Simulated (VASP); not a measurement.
# Si16C15F (a cell with a defect) in VASP: single point with LDA

Aim: the single point of Si16C15F (a cell with a defect) with LDA.

Program: VASP 6.6.1. These are calculated values, not measurements. Logs are shortened: lines on timing, memory, paths and dates and some standing lists are left out, and cuts for length are marked.

## Step 1: The cell of the first run

The cell holds a defect, 32 atoms: a = 6.188 Å, b = 6.188 Å, c = 10.129 Å, α = 90.00°, β = 90.00°, γ = 120.00°.

## Step 2: Single point, LDA

The input, INCAR:

```
PREC = Accurate
ENCUT = 520
EDIFF = 1E-6
ISMEAR = -1
SIGMA = 0.01
LREAL = Auto
LASPH = True
NELM = 120
ALGO = Normal
ISIF = 2
LWAVE = False
LCHARG = False
GGA = CA
NELECT = 132.0
NBANDS = 88
GGA_COMPAT = False
```

The input, KPOINTS:

```
Automatic mesh
0
Gamma
  1 1 1
  0.25 0.25 0.25
```

The input, POSCAR:

```
Si16C15F
1.0
    6.1879230256      0.0000000581      0.0000000000
   -3.0939615631      5.3588985078      0.0000000000
    0.0000000000      0.0000000000     10.1287833594
Si C F
16 15 1
Direct
    0.3386026929      0.1544611992      0.9397250434
    0.1631305704      0.3395604153      0.4399595939
    0.0249916004      0.0783745025      0.6703869557
    0.0020006287     -0.0100572474      0.1882886632
    0.3451031332      0.6562009708      0.9451801599
    0.1644956188      0.8345846629      0.4413267984
   -0.0110169173      0.5049596293      0.7111445728
    0.0051266129      0.4904046374      0.1925860516
    0.8397037799      0.1493801521      0.9441541194
    0.6662719135      0.3358935509      0.4423980393
    0.4973786880      0.0026942021      0.6931752066
    0.5025530105     -0.0067319541      0.1911892740
    0.8531806865      0.6344189336      0.9329867340
    0.6677985897      0.8354956395      0.4367915691
    0.3884676972      0.4529923209      0.6687392024
    0.5039120067      0.4917787476      0.1885357198
    0.3324416826      0.1601191607      0.7556085553
    0.1688956702      0.3257152949      0.2516967712
    0.0027503922      0.0062325785      0.4901773732
    0.0035275223     -0.0235048236      0.0001541014
    0.3322271151      0.6765454225      0.7612460272
    0.1688109559      0.8256323158      0.2538798955
   -0.0055239995      0.5063475762      0.5113363521
    0.0144435007      0.4796093063      0.0118905895
    0.8221695965      0.1668777300      0.7609521189
    0.6696355343      0.3274623369      0.2547116897
    0.5002367217      0.0000743903      0.5049486941
    0.5067784817     -0.0094907494      0.0072871740
    0.6669166633      0.8260955336      0.2508202862
    0.5008254284      0.5038953041      0.4955132515
    0.5129478115      0.4883595035      0.0010368576
    0.8208402062      0.7634155451      0.7009339244
```

Potentials or basis: VASP PAW LDA potentials, release 64 (Si, C, F).

Command:

```
cat potpaw_LDA.64/Si/POTCAR potpaw_LDA.64/C/POTCAR potpaw_LDA.64/F/POTCAR > POTCAR
mpirun -np 1 vasp_std > vasp.out
```

OUTCAR:

```text
PREC = Accurate
   ENCUT = 520
   EDIFF = 1E-6
   ISMEAR = -1
   LREAL = Auto
   LASPH = True
   NELM = 120
   ISIF = 2
   GGA = CA
   NELECT = 132.0

 ion  position               nearest neighbor table
   1  0.339  0.154  0.940-  17 1.87  31 1.89  20 1.90  28 1.91  11 3.00   9 3.07  13 3.08   5 3.09
                            12 3.09   4 3.10  16 3.10   5 3.10   9 3.12  13 3.12
   2  0.163  0.340  0.440-  19 1.86  30 1.90  18 1.91  23 1.94  15 2.61   3 2.72   8 3.00   6 3.06
                            10 3.06  14 3.09  14 3.10  10 3.12   6 3.13  16 3.14
   3  0.025  0.078  0.670-  32 1.74  25 1.84  19 1.87  17 1.91  15 2.28   2 2.72   7 2.79  11 3.07
                            14 3.07   9 3.11   6 3.12
   4  0.002  0.990  0.188-  22 1.89  29 1.90  20 1.91  18 1.91   9 3.01   6 3.08  16 3.08  12 3.09
                             8 3.09  14 3.09   1 3.10  12 3.10   8 3.10  16 3.11
   5  0.345  0.656  0.945-  21 1.87  31 1.89  24 1.90  28 1.90  13 2.98  16 3.01   7 3.05   9 3.06
                            12 3.08   1 3.09   8 3.10   1 3.10   9 3.13  15 3.14
   6  0.164  0.835  0.441-  19 1.85  23 1.90  22 1.90  27 1.91   2 3.06  14 3.08   4 3.08  10 3.08
                            10 3.10  14 3.11  11 3.11  12 3.12   3 3.12   8 3.12   2 3.13
   7  0.989  0.505  0.711-  25 1.88  21 1.91  23 2.02  32 2.31  13 2.66  15 2.68   3 2.79   9 3.04
                             5 3.05  11 3.08  11 3.12
   8  0.005  0.490  0.193-  24 1.83  18 1.86  22 1.90  26 1.91   2 3.00  13 3.07  16 3.08   4 3.09
                            12 3.09  12 3.10   5 3.10   4 3.10  16 3.11   9 3.11  10 3.12   6 3.12
   9  0.840  0.149  0.944-  25 1.87  20 1.89  28 1.90  24 1.90  13 2.96   4 3.01   7 3.04   5 3.06
                             1 3.07  12 3.09   8 3.11   3 3.11   1 3.12   5 3.13  11 3.14
  10  0.666  0.336  0.442-  30 1.87  23 1.89  26 1.90  27 1.91   2 3.06   6 3.08  16 3.09  14 3.09
                            14 3.10   6 3.10  11 3.10   8 3.12   2 3.12  12 3.14
  11  0.497  0.003  0.693-  17 1.84  25 1.87  21 1.88  27 1.91   1 3.00   3 3.07   7 3.08  10 3.10
                             6 3.11   7 3.12  15 3.13   9 3.14
  12  0.503  0.993  0.191-  28 1.86  29 1.88  22 1.90  26 1.90  14 3.03   5 3.08  16 3.08   1 3.09
                             9 3.09   4 3.09   8 3.09   8 3.10   4 3.10  16 3.11   6 3.12  10 3.14
  13  0.853  0.634  0.933-  24 1.87  31 1.95  20 1.96  32 2.52   7 2.66   9 2.96   5 2.98   8 3.07
                             1 3.08   1 3.12
  14  0.668  0.835  0.437-  30 1.87  19 1.87  29 1.88  27 1.91  12 3.03   3 3.07   6 3.08  10 3.09
                             4 3.09   2 3.09   2 3.10  10 3.10   6 3.11  16 3.12
  15  0.388  0.453  0.669-  21 1.84  30 1.86  17 1.88   3 2.28  32 2.41   2 2.61   7 2.68  11 3.13
                             5 3.14
  16  0.504  0.492  0.189-  26 1.89  29 1.90  31 1.90  18 1.91   5 3.01  12 3.08   4 3.08   8 3.08
                            10 3.09   1 3.10   4 3.11   8 3.11  12 3.11  14 3.12   2 3.14
  17  0.332  0.160  0.756-  11 1.84   1 1.87  15 1.88   3 1.91
  18  0.169  0.326  0.252-   8 1.86  16 1.91   2 1.91   4 1.91
  19  0.003  0.006  0.490-   6 1.85   2 1.86   3 1.87  14 1.87
  20  0.004  0.976  0.000-   9 1.89   1 1.90   4 1.91  13 1.96
  21  0.332  0.677  0.761-  15 1.84   5 1.87  11 1.88   7 1.91
  22  0.169  0.826  0.254-   4 1.89  12 1.90   6 1.90   8 1.90
[... 8 lines left out ...]
  31  0.513  0.488  0.001-   5 1.89   1 1.89  16 1.90  13 1.95
  32  0.821  0.763  0.701-   3 1.74   7 2.31  15 2.41  13 2.52

  LATTYP: Found a hexagonal cell.
 ALAT       =     6.1879230256
 C/A-ratio  =     1.6368631797

  Lattice vectors:

 A1 = (   6.1879230256,   0.0000000581,   0.0000000000)
 A2 = (  -3.0939615631,   5.3588985078,   0.0000000000)
 A3 = (   0.0000000000,   0.0000000000,  10.1287833594)

Analysis of symmetry for initial positions (statically):
=====================================================================
 Subroutine PRICEL returns:
 Original cell was already a primitive cell.

 Routine SETGRP: Setting up the symmetry group for a
 hexagonal supercell.

 Subroutine GETGRP returns: Found  1 space group operations
 (whereof  1 operations were pure point group operations)
 out of a pool of 24 trial point group operations.

The static configuration has the point symmetry C_1 .

Analysis of symmetry for dynamics (positions and initial velocities):
=====================================================================
 Subroutine PRICEL returns:
 Original cell was already a primitive cell.

 Routine SETGRP: Setting up the symmetry group for a
 hexagonal supercell.

 Subroutine GETGRP returns: Found  1 space group operations
 (whereof  1 operations were pure point group operations)
 out of a pool of 24 trial point group operations.

The dynamic configuration has the point symmetry C_1 .

 Subroutine INISYM returns: Found  1 space group operations
[... 94 lines left out ...]
 Generating k-lattice:

  Cartesian coordinates                     Fractional coordinates (reciprocal lattice)
     0.161605112  0.093302757  0.000000000     1.000000000  0.000000000  0.000000000
    -0.000000002  0.186605511  0.000000000     0.000000000  1.000000000  0.000000000
     0.000000000  0.000000000  0.098728541     0.000000000  0.000000000  1.000000000

  Length of vectors
     0.186605511  0.186605511  0.098728541

  Shift w.r.t. Gamma in fractional coordinates (k-lattice)
     0.250000000  0.250000000  0.250000000

 Subroutine IBZKPT returns following result:
 ===========================================

 Found      6 irreducible k-points:

 Following reciprocal coordinates:
            Coordinates               Weight
  0.250000  0.250000  0.250000      2.000000
 -0.250000  0.500000  0.250000      2.000000
  0.500000  0.250000  0.250000      2.000000
 -0.250000 -0.250000  0.250000      2.000000
  0.250000  0.500000  0.250000      2.000000
  0.500000 -0.250000  0.250000      2.000000
   k-points           NKPTS =      6   k-points in BZ     NKDIM =      6   number of bands    NBANDS=     88
   number of dos      NEDOS =    301   number of ions     NIONS =     32
   total plane-waves  NPLWV = 184320
   dimension x,y,z NGX =    48 NGY =   48 NGZ =   80
   dimension x,y,z NGXF=    96 NGYF=   96 NGZF=  160
   ions per type =              16  15   1
   NGX,Y,Z   is equivalent  to a cutoff of  12.90, 12.90, 13.13 a.u.
   NGXF,Y,Z  is equivalent  to a cutoff of  25.79, 25.79, 26.26 a.u.
 SYSTEM =  unknown system
   PREC   = accura    normal or accurate (medium, high low for compatibility)
   ISTART =      0    job   : 0-new  1-cont  2-samecut
   ICHARG =      2    charge: 1-file 2-atom 10-const
   ISPIN  =      1    spin polarized calculation?
   LNONCOLLINEAR =      F non collinear calculations
   LSORBIT =      F    spin-orbit coupling
   LASPH  =      T    aspherical Exc in radial PAW
   ENCUT  =  520.0 eV  38.22 Ry    6.18 a.u.  11.51 11.51 18.83*2*pi/ulx,y,z
   NELM   =    120;   NELMIN=  2; NELMDL= -5     # of ELM steps
   EDIFF  = 0.1E-05   stopping-criterion for ELM
   LREAL  =      T    real-space projection
   EDIFFG = 0.1E-04   stopping-criterion for IOM
   NSW    =      0    number of steps for IOM
   IBRION =     -1    ionic relax: 0-MD 1-quasi-New 2-CG
   NFREE  =      0    steps in history (QN), initial steepest desc. (CG)
   ISIF   =      2    stress and relaxation
   ISYM   =      2    0-nonsym 1-usesym 2-fastsym
   POTIM  = 0.5000    time-step for ionic-motion
   TEBEG  =    0.0;   TEEND  =   0.0 temperature during run
   PSTRESS=    0.0 pullay stress
   NELECT =     132.0000    total number of electrons
   NUPDOWN=      -1.0000    fix difference up-down
   EMIN   =  10.00;   EMAX   =-10.00  energy-range for DOS
   EFERMI =   0.00;   METHOD = LEGACY
   ISMEAR =    -1;   SIGMA  =   0.01  broadening in eV -4-tet -1-fermi 0-gaus
   EFERMI_NEDOS =   21; number of points for ismear=-14 and -15
   IALGO  =     38    algorithm
   IMIX   =      4    mixing-type and parameters
     AMIX     =   0.40;   BMIX     =  1.00
     AMIX_MAG =   1.60;   BMIX_MAG =  1.00
  volume/ion in A,a.u.               =      10.50        70.83
  Fermi-wavevector in a.u.,A,eV,Ry     =   1.199150  2.266065 19.564648  1.437961
  Thomas-Fermi vector in A             =   2.335020
   LORBIT       =      0    0 simple, 1 ext, 2 COOP (PROOUT), +10 PAW based schemes
   GGA     = CA    functional components
   LHFCALC =     F    Hartree Fock is set to
   AEXX    =    0.0000 exact exchange contribution
   IVDW    =     0    specifies the selected vdW correction
   LEPSILON=     F    determine dielectric tensor
   LRPA    =     F    only Hartree local field effects (RPA)
 non-spin polarized calculation
  energy-cutoff  :      520.00
  volume of cell :      335.88
 maximum number of plane-waves:      9024
 NGX is ok and might be reduce to    48
   NGX = 23   NGY = 23   NGZ = 37

 number of electron     132.0000006 magnetization

 Free energy of the ion-electron system (eV)
  ---------------------------------------------------
  ext. energy  EPLUGINS =         0.00000000
  ---------------------------------------------------
  free energy    TOTEN  =      -251.92817725 eV

  energy without entropy =     -251.92817725  energy(sigma->0) =     -251.92817725

 E-fermi :   9.7497     XC(G=0): -11.5403

 val. band max:        9.5037318276   @ k =  -0.2500  -0.2500   0.2500
 cond. band min:      10.9903738739   @ k =   0.5000   0.2500   0.2500
 fundamental gap:      1.4866420463
 Fermi energy:         9.7497365497

 k-point     1 :       0.2500    0.2500    0.2500
  band No.  band energies     occupation
      1     -16.3418      2.00000
      2      -6.6154      2.00000
      3      -6.0708      2.00000
      4      -5.6963      2.00000
      5      -5.4632      2.00000
      6      -5.1388      2.00000
[... 475 lines left out ...]
     77      13.2034      0.00000
     78      13.2885      0.00000
 [bands above 78 left out]

------------------------ aborting loop because EDIFF is reached ----------------------------------------

  FORCE on cell =-STRESS in cart. coord.  units (eV):
  Direction    XX          YY          ZZ          XY          YZ          ZX
  --------------------------------------------------------------------------------------
  -------------------------------------------------------------------------------------
  Total       -0.2155499      1.4856135     11.2639532     -1.6983924     -6.5992714      8.4212597
  in kB       -1.0282073      7.0866127     53.7308485     -8.1016020    -31.4795746     40.1707483
  external PRESSURE =      19.9297513 kB  Pullay stress =       0.0000000 kB

 VOLUME and BASIS-vectors are now :
 -----------------------------------------------------------------------------
  energy-cutoff  :      520.00
  volume of cell :      335.88
      direct lattice vectors                 reciprocal lattice vectors
     6.187923026  0.000000058  0.000000000     0.161605112  0.093302757  0.000000000
    -3.093961563  5.358898508  0.000000000    -0.000000002  0.186605511  0.000000000
     0.000000000  0.000000000 10.128783359     0.000000000  0.000000000  0.098728541

 POSITION                                       TOTAL-FORCE (eV/Angst)
 -----------------------------------------------------------------------------------
      1.61735      0.82774      9.51827        -0.121250      0.070602      0.056104
     -0.04115      1.81967      4.45626         0.224234     -0.064321      0.041630
     -0.08784      0.42000      6.79020         0.208791     -0.116301     -0.037519
     -3.05047      5.30500      1.90714        -0.014035      0.005496     -0.026559
      0.10521      3.51651      9.57353         0.009273      0.110528     -0.072934
     -1.56429      4.47245      4.47010         0.145259     -0.147904     -0.010963
[... 24 lines left out ...]
      1.66312      2.61707      0.01050         0.068268     -0.087941      0.104031
      2.71732      4.09107      7.09961        -0.267369      0.031788     -0.225155
 -----------------------------------------------------------------------------------
    total drift:                               -0.009351     -0.000585     -0.015936

  FREE ENERGIE OF THE ION-ELECTRON SYSTEM (eV)
  ---------------------------------------------------
  free  energy   TOTEN  =      -251.9281772475 eV

  energy  without entropy=     -251.9281772475  energy(sigma->0) =     -251.92817725
```

Wall time 4.8 min (1 thread of Intel Xeon 8481C, shared host); peak memory 0.39 GiB.

Results:

```yaml
Free_energy: -251.9282 eV
Largest_force: 0.464 eV/Å
```

Forces in eV/Å, atoms in the order of the input:
```
Si  -0.121  0.071  0.056
Si   0.224 -0.064  0.042
Si   0.209 -0.116 -0.038
Si  -0.014  0.005 -0.027
Si   0.009  0.111 -0.073
Si   0.145 -0.148 -0.011
Si   0.123  0.000  0.040
Si  -0.110  0.062  0.008
Si  -0.071 -0.023 -0.052
Si   0.163 -0.052  0.020
Si   0.207 -0.179  0.014
Si  -0.135  0.071  0.006
Si  -0.135  0.030  0.007
Si   0.189 -0.084  0.085
Si   0.091  0.066 -0.004
Si  -0.099  0.031 -0.047
C   -0.198 -0.028  0.228
C    0.166 -0.001 -0.013
C   -0.423  0.043  0.185
C    0.072  0.111  0.093
C    0.010 -0.075 -0.132
C    0.116 -0.079  0.026
C   -0.178  0.135 -0.043
C    0.041 -0.045 -0.080
C   -0.021  0.149 -0.069
C    0.157 -0.067  0.037
C   -0.050  0.057 -0.071
C   -0.053 -0.095 -0.079
C    0.113  0.010 -0.053
C   -0.229  0.163  0.066
C    0.068 -0.088  0.104
F   -0.267  0.032 -0.225
```

Caveat: the k points lie up to 0.59 Å⁻¹ apart; the cell carries a net charge on a neutralising background, which shifts energy and pressure; the cell is charged against a uniform background, so pressure and absolute levels hang on convention.
